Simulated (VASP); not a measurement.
Crystal: NbTe.

```xyz
2
Lattice="3.7030 0.0000 0.0000 -1.8515 3.2069 0.0000 0.0000 0.0000 3.6942" Properties=species:S:1:pos:R:3 pbc="T T T"
Te    1.8997    1.0902    0.0766
Nb    0.0001   -0.0529    1.8884
```

The cell comes from a database or a generator and needn't be the stable form of this composition.

The cell isn't the ideal one: atoms moved at random, drawn with an rms of 0.1 Å.

| Item | Value |
| --- | --- |
| Program | VASP 6.6.1 |
| Task | relaxation of the atoms |
| Functional | r2SCAN |
| Potentials or basis | VASP PAW PBE potentials, release 64 (Te, Nb_sv) |
| Cutoff | 520 eV |
| k mesh | 8 × 8 × 7 |
| Occupations | gaussian, width 0.05 eV |
| Spin | no spin polarisation |

At the start: pressure -1.2 GPa; volume 21.93 Å³/atom.

Q: Where does the relaxation end?

A: Over 7 steps the energy falls by 21.5 meV/atom; space group P-6m2 (No. 187, to 0.05 Å).

Step by step:
```tsv
step	energy change (eV)	largest force (eV/Å)	pressure (GPa)
1	0.0000	0.9151	-1.24
2	-0.0425	0.0821	-1.66
3	-0.0427	0.0568	-1.66
4	-0.0427	0.0588	-1.66
5	-0.0429	0.0199	-1.66
6	-0.0429	0.0193	-1.66
7	-0.0429	0.0018	-1.66
```

Final structure:
```cif
data_structure
_symmetry_space_group_name_H-M 'P 1'
_symmetry_Int_Tables_number 1
_cell_length_a 3.7030
_cell_length_b 3.7030
_cell_length_c 3.6942
_cell_angle_alpha 90.000
_cell_angle_beta 90.000
_cell_angle_gamma 120.000
_cell_volume 43.87
loop_
_atom_site_label
_atom_site_type_symbol
_atom_site_fract_x
_atom_site_fract_y
_atom_site_fract_z
_atom_site_occupancy
Te1 Te 0.67070 0.32839 0.01594 1
Nb1 Nb 0.00408 0.99509 0.51595 1
```

Caveat: the PAW data sets were made with another functional, which shifts forces and pressure a little.

Cost: the r2SCAN relaxation behind this (2 atoms in its input) took 12 min of wall time on one MPI rank of Intel Xeon 6975P-C (Granite Rapids). Launch command: `mpirun -np 1 vasp_std > vasp.out`. The host was shared with other jobs.
